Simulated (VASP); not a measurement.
# HfOs (P1) in VASP: notebook, part 2 of 2

VASP 6.6.1. Earlier steps stand in the parts before.

### Step 5. Single point, PBEsol

This run uses another cell than the first one, of 17.22 Å³/atom.

INCAR

```
SYSTEM = HfOs
PREC = Accurate ; ENCUT = 520
EDIFF = 1E-6 ; ISMEAR = -1
SIGMA = 0.1 ; LREAL = .False.
LASPH = .True. ; NELM = 80
ALGO = Normal ; ISIF = 2
LWAVE = .False. ; LCHARG = .False.
GGA = PS ; NBANDS = 16
```

KPOINTS

```
regular mesh
0
Gamma
  6 6 6
  0 0 0
```

POSCAR

```
HfOs
1.0
    3.2269600000     -0.0374900000      0.0204200000
   -0.0374900000      3.2793100000     -0.0152400000
    0.0204200000     -0.0152400000      3.2548500000
Hf Os
1 1
Direct
    0.9983100000      0.0017400000      0.9998800000
    0.4957802302      0.4970658624      0.5056677118
```

Potentials or basis: VASP PAW PBE potentials, release 64 (Hf_pv, Os).

Run with:

```
$ cat potpaw_PBE.64/Hf_pv/POTCAR potpaw_PBE.64/Os/POTCAR > POTCAR
$ mpirun -np 1 vasp_std > vasp.out
```

OUTCAR:

```text
SYSTEM = HfOs
   PREC = Accurate
   ENCUT = 520
   EDIFF = 1E-6
   ISMEAR = -1
   LREAL = .False.
   LASPH = .True.
   NELM = 80
   ISIF = 2
   GGA = PS

 ion  position               nearest neighbor table
   1  0.998  0.002  1.000-   2 2.77   2 2.80   2 2.80   2 2.81   2 2.82   2 2.83   2 2.84   2 2.88

   2  0.496  0.497  0.506-   1 2.77   1 2.80   1 2.80   1 2.81   1 2.82   1 2.83   1 2.84   1 2.88

  LATTYP: Found a triclinic cell.
 ALAT       =     7.8971314509
 B/A-ratio  =     0.4086600800
 C/A-ratio  =     0.9195419272
 COS(alpha) =     0.0009229007
 COS(beta)  =     0.5525512692
 COS(gamma) =     0.8129529960

  Lattice vectors:

 A1 = (  -6.4368500000,  -3.1890900000,  -3.2804500000)
 A2 = (  -3.2269600000,   0.0374900000,  -0.0204200000)
 A3 = (  -0.0033500000,  -3.2488300000,  -6.4944600000)

Analysis of symmetry for initial positions (statically):
=====================================================================
 Subroutine PRICEL returns:
 Original cell was already a primitive cell.

 Routine SETGRP: Setting up the symmetry group for a
 triclinic supercell.

 Subroutine GETGRP returns: Found  1 space group operations
 (whereof  1 operations were pure point group operations)
 out of a pool of  2 trial point group operations.

The static configuration has the point symmetry C_1 .

Analysis of symmetry for dynamics (positions and initial velocities):
=====================================================================
 Subroutine PRICEL returns:
 Original cell was already a primitive cell.

 Routine SETGRP: Setting up the symmetry group for a
 triclinic supercell.

 Subroutine GETGRP returns: Found  1 space group operations
 (whereof  1 operations were pure point group operations)
 out of a pool of  2 trial point group operations.

The dynamic configuration has the point symmetry C_1 .

 Subroutine INISYM returns: Found  1 space group operations
 (whereof  1 operations are pure point group operations),
 and found     1 'primitive' translations

----------------------------------------------------------------------------------------

                                     Primitive cell

  volume of cell :      34.4368

  direct lattice vectors                    reciprocal lattice vectors
     3.226960000 -0.037490000  0.020420000     0.309942445  0.003534390 -0.001927942
    -0.037490000  3.279310000 -0.015240000     0.003534390  0.304989138  0.001405860
     0.020420000 -0.015240000  3.254850000    -0.001927942  0.001405860  0.307252498

  length of vectors
     3.227242371  3.279559701  3.254949732     0.309968592  0.305012856  0.307261763

  position of ions in fractional coordinates (direct lattice)
     0.998310000  0.001740000  0.999880000
     0.495780230  0.497065862  0.505667712

  ion indices of the primitive-cell ions
   primitive index   ion index
                 1           1
                 2           2

----------------------------------------------------------------------------------------

 KPOINTS: regular mesh

Automatic generation of k-mesh.
 Grid dimensions read from file:
 generate k-points for:    6    6    6

 Generating k-lattice:

  Cartesian coordinates                     Fractional coordinates (reciprocal lattice)
     0.051657074  0.000589065 -0.000321324     0.166666667 -0.000000000  0.000000000
     0.000589065  0.050831523  0.000234310     0.000000000  0.166666667 -0.000000000
    -0.000321324  0.000234310  0.051208750     0.000000000  0.000000000  0.166666667

  Length of vectors
     0.051661432  0.050835476  0.051210294

  Shift w.r.t. Gamma in fractional coordinates (k-lattice)
     0.000000000  0.000000000  0.000000000

 Subroutine IBZKPT returns following result:
 ===========================================

 Found    112 irreducible k-points:

 Following reciprocal coordinates:
            Coordinates               Weight
  0.000000  0.000000  0.000000      1.000000
  0.166667 -0.000000  0.000000      2.000000
  0.333333  0.000000  0.000000      2.000000
  0.500000  0.000000 -0.000000      1.000000
 -0.000000  0.166667  0.000000      2.000000
  0.166667  0.166667  0.000000      2.000000
[... 16 lines left out ...]
  0.333333  0.000000  0.166667      2.000000
  0.500000  0.000000  0.166667      2.000000
 [... further k-points ...]
   k-points           NKPTS =    112   k-points in BZ     NKDIM =    112   number of bands    NBANDS=     16
   number of dos      NEDOS =    301   number of ions     NIONS =      2
   total plane-waves  NPLWV =  13824
   dimension x,y,z NGX =    24 NGY =   24 NGZ =   24
   dimension x,y,z NGXF=    48 NGYF=   48 NGZF=   48
   ions per type =               1   1
   NGX,Y,Z   is equivalent  to a cutoff of  12.36, 12.17, 12.26 a.u.
   NGXF,Y,Z  is equivalent  to a cutoff of  24.73, 24.33, 24.52 a.u.
 SYSTEM =  HfOs
   PREC   = accura    normal or accurate (medium, high low for compatibility)
   ISTART =      0    job   : 0-new  1-cont  2-samecut
   ICHARG =      2    charge: 1-file 2-atom 10-const
   ISPIN  =      1    spin polarized calculation?
   LNONCOLLINEAR =      F non collinear calculations
   LSORBIT =      F    spin-orbit coupling
   LASPH  =      T    aspherical Exc in radial PAW
   ENCUT  =  520.0 eV  38.22 Ry    6.18 a.u.   6.00  6.10  6.05*2*pi/ulx,y,z
   NELM   =     80;   NELMIN=  2; NELMDL= -5     # of ELM steps
   EDIFF  = 0.1E-05   stopping-criterion for ELM
   LREAL  =      F    real-space projection
   EDIFFG = 0.1E-04   stopping-criterion for IOM
   NSW    =      0    number of steps for IOM
   IBRION =     -1    ionic relax: 0-MD 1-quasi-New 2-CG
   NFREE  =      0    steps in history (QN), initial steepest desc. (CG)
   ISIF   =      2    stress and relaxation
   ISYM   =      2    0-nonsym 1-usesym 2-fastsym
   POTIM  = 0.5000    time-step for ionic-motion
   TEBEG  =    0.0;   TEEND  =   0.0 temperature during run
   PSTRESS=    0.0 pullay stress
   NELECT =      18.0000    total number of electrons
   NUPDOWN=      -1.0000    fix difference up-down
   EMIN   =  10.00;   EMAX   =-10.00  energy-range for DOS
   EFERMI =   0.00;   METHOD = LEGACY
   ISMEAR =    -1;   SIGMA  =   0.10  broadening in eV -4-tet -1-fermi 0-gaus
   EFERMI_NEDOS =   21; number of points for ismear=-14 and -15
   IALGO  =     38    algorithm
   IMIX   =      4    mixing-type and parameters
     AMIX     =   0.40;   BMIX     =  1.00
     AMIX_MAG =   1.60;   BMIX_MAG =  1.00
  volume/ion in A,a.u.               =      17.22       116.20
  Fermi-wavevector in a.u.,A,eV,Ry     =   1.318736  2.492051 23.661428  1.739066
  Thomas-Fermi vector in A             =   2.448685
   LORBIT       =      0    0 simple, 1 ext, 2 COOP (PROOUT), +10 PAW based schemes
   GGA     = PS    functional components
   LHFCALC =     F    Hartree Fock is set to
   AEXX    =    0.0000 exact exchange contribution
   IVDW    =     0    specifies the selected vdW correction
   LEPSILON=     F    determine dielectric tensor
   LRPA    =     F    only Hartree local field effects (RPA)
 non-spin polarized calculation
  energy-cutoff  :      520.00
  volume of cell :       34.44
 maximum number of plane-waves:       942
   NGX = 11   NGY = 13   NGZ = 13

 number of electron      18.0000003 magnetization

 Free energy of the ion-electron system (eV)
  ---------------------------------------------------
  ext. energy  EPLUGINS =         0.00000000
  ---------------------------------------------------
  free energy    TOTEN  =       -24.06172034 eV

  energy without entropy =      -24.04286425  energy(sigma->0) =      -24.05229229

 E-fermi :   6.9518     XC(G=0): -12.8042

 val. band max:        6.9357471261   @ k =   0.5000   0.1667   0.5000
 cond. band min:       6.9591174403   @ k =   0.5000   0.5000   0.1667
 fundamental gap:      0.0233703143
 Fermi energy:         6.9517644902

 k-point     1 :       0.0000    0.0000    0.0000
  band No.  band energies     occupation
      1     -23.5117      2.00000
      2     -23.5017      2.00000
      3     -23.4869      2.00000
      4      -2.1583      2.00000
      5       1.5430      2.00000
      6       1.5798      2.00000
[... 8 lines left out ...]
     15      14.5344      0.00000
     16      14.7752      0.00000
[... 419 lines left out ...]
 k-point    24 :       0.5000    0.0000    0.1667
  band No.  band energies     occupation
      1     -23.8841      2.00000
      2     -23.5648      2.00000
      3     -23.4821      2.00000
      4       1.7629      2.00000
      5       2.1822      2.00000
      6       3.5343      2.00000
[... 8 lines left out ...]
     15      13.1640      0.00000
     16      19.5471      0.00000

 [... further k-points ...]

------------------------ aborting loop because EDIFF is reached ----------------------------------------

  FORCE on cell =-STRESS in cart. coord.  units (eV):
  Direction    XX          YY          ZZ          XY          YZ          ZX
  --------------------------------------------------------------------------------------
  -------------------------------------------------------------------------------------
  Total       -0.9805956     -1.8091720     -1.4498402      0.4806844      0.1828901     -0.2411481
  in kB      -45.6223401    -84.1719691    -67.4540083     22.3639045      8.5089844    -11.2194485
  external PRESSURE =     -65.7494392 kB  Pullay stress =       0.0000000 kB

 VOLUME and BASIS-vectors are now :
 -----------------------------------------------------------------------------
  energy-cutoff  :      520.00
  volume of cell :       34.44
      direct lattice vectors                 reciprocal lattice vectors
     3.226960000 -0.037490000  0.020420000     0.309942445  0.003534390 -0.001927942
    -0.037490000  3.279310000 -0.015240000     0.003534390  0.304989138  0.001405860
     0.020420000 -0.015240000  3.254850000    -0.001927942  0.001405860  0.307252498

 POSITION                                       TOTAL-FORCE (eV/Angst)
 -----------------------------------------------------------------------------------
      3.24186     -0.04696      3.27482        -0.068286     -0.108319      0.131164
      1.59155      1.60374      1.64842         0.068286      0.108319     -0.131164
 -----------------------------------------------------------------------------------
    total drift:                                0.000021     -0.000094      0.000095

  FREE ENERGIE OF THE ION-ELECTRON SYSTEM (eV)
  ---------------------------------------------------
  free  energy   TOTEN  =       -24.0617203393 eV

  energy  without entropy=      -24.0428642498  energy(sigma->0) =      -24.05229229
```

OSZICAR:

```text
N       E                     dE             d eps       ncg     rms          rms(c)
DAV:   1     0.662947896405E+02    0.66295E+02   -0.91865E+03  3592   0.107E+03
DAV:   2    -0.221520245112E+02   -0.88447E+02   -0.80566E+02  4336   0.283E+02
DAV:   3    -0.250889467723E+02   -0.29369E+01   -0.28988E+01  4568   0.384E+01
DAV:   4    -0.251142877794E+02   -0.25341E-01   -0.25333E-01  4312   0.432E+00
DAV:   5    -0.251146559625E+02   -0.36818E-03   -0.36813E-03  4584   0.418E-01    0.690E+01
DAV:   6    -0.243451956606E+02    0.76946E+00   -0.11195E+00  4656   0.773E+00    0.366E+01
DAV:   7    -0.242055022849E+02    0.13969E+00   -0.10378E+00  4432   0.719E+00    0.139E+01
DAV:   8    -0.240663201378E+02    0.13918E+00   -0.38759E-01  4712   0.487E+00    0.191E+00
DAV:   9    -0.240618974301E+02    0.44227E-02   -0.34172E-02  4352   0.142E+00    0.121E+00
DAV:  10    -0.240617209897E+02    0.17644E-03   -0.65988E-04  4648   0.191E-01    0.928E-02
DAV:  11    -0.240617208957E+02    0.93929E-07   -0.23312E-05  4480   0.461E-02    0.140E-01
DAV:  12    -0.240617203393E+02    0.55646E-06   -0.51983E-06  5088   0.164E-02
   1 F= -.24061720E+02 E0= -.24052292E+02  d E =-.188561E-01
```

Wall time 23 s (1 thread of Intel Xeon Platinum 8375C at 2.90GHz (Ice Lake), shared host); peak memory 0.19 GiB.

What came out:

```
Free energy            : -24.0617 eV
Pressure               : -6.6 GPa
Largest force          : 0.183 eV/Å
Band gap on the k mesh : zero (bands 9 and 10 overlap by 1.49 eV)
```

Forces in eV/Å, atoms in the order of the input:
```
Hf  -0.068 -0.108  0.131
Os   0.068  0.108 -0.131
```

Caveat: the cell stands under tension; the PAW data sets were made with another functional, which shifts forces and pressure a little; spin-orbit coupling is left out, which moves the levels of the heavy elements.
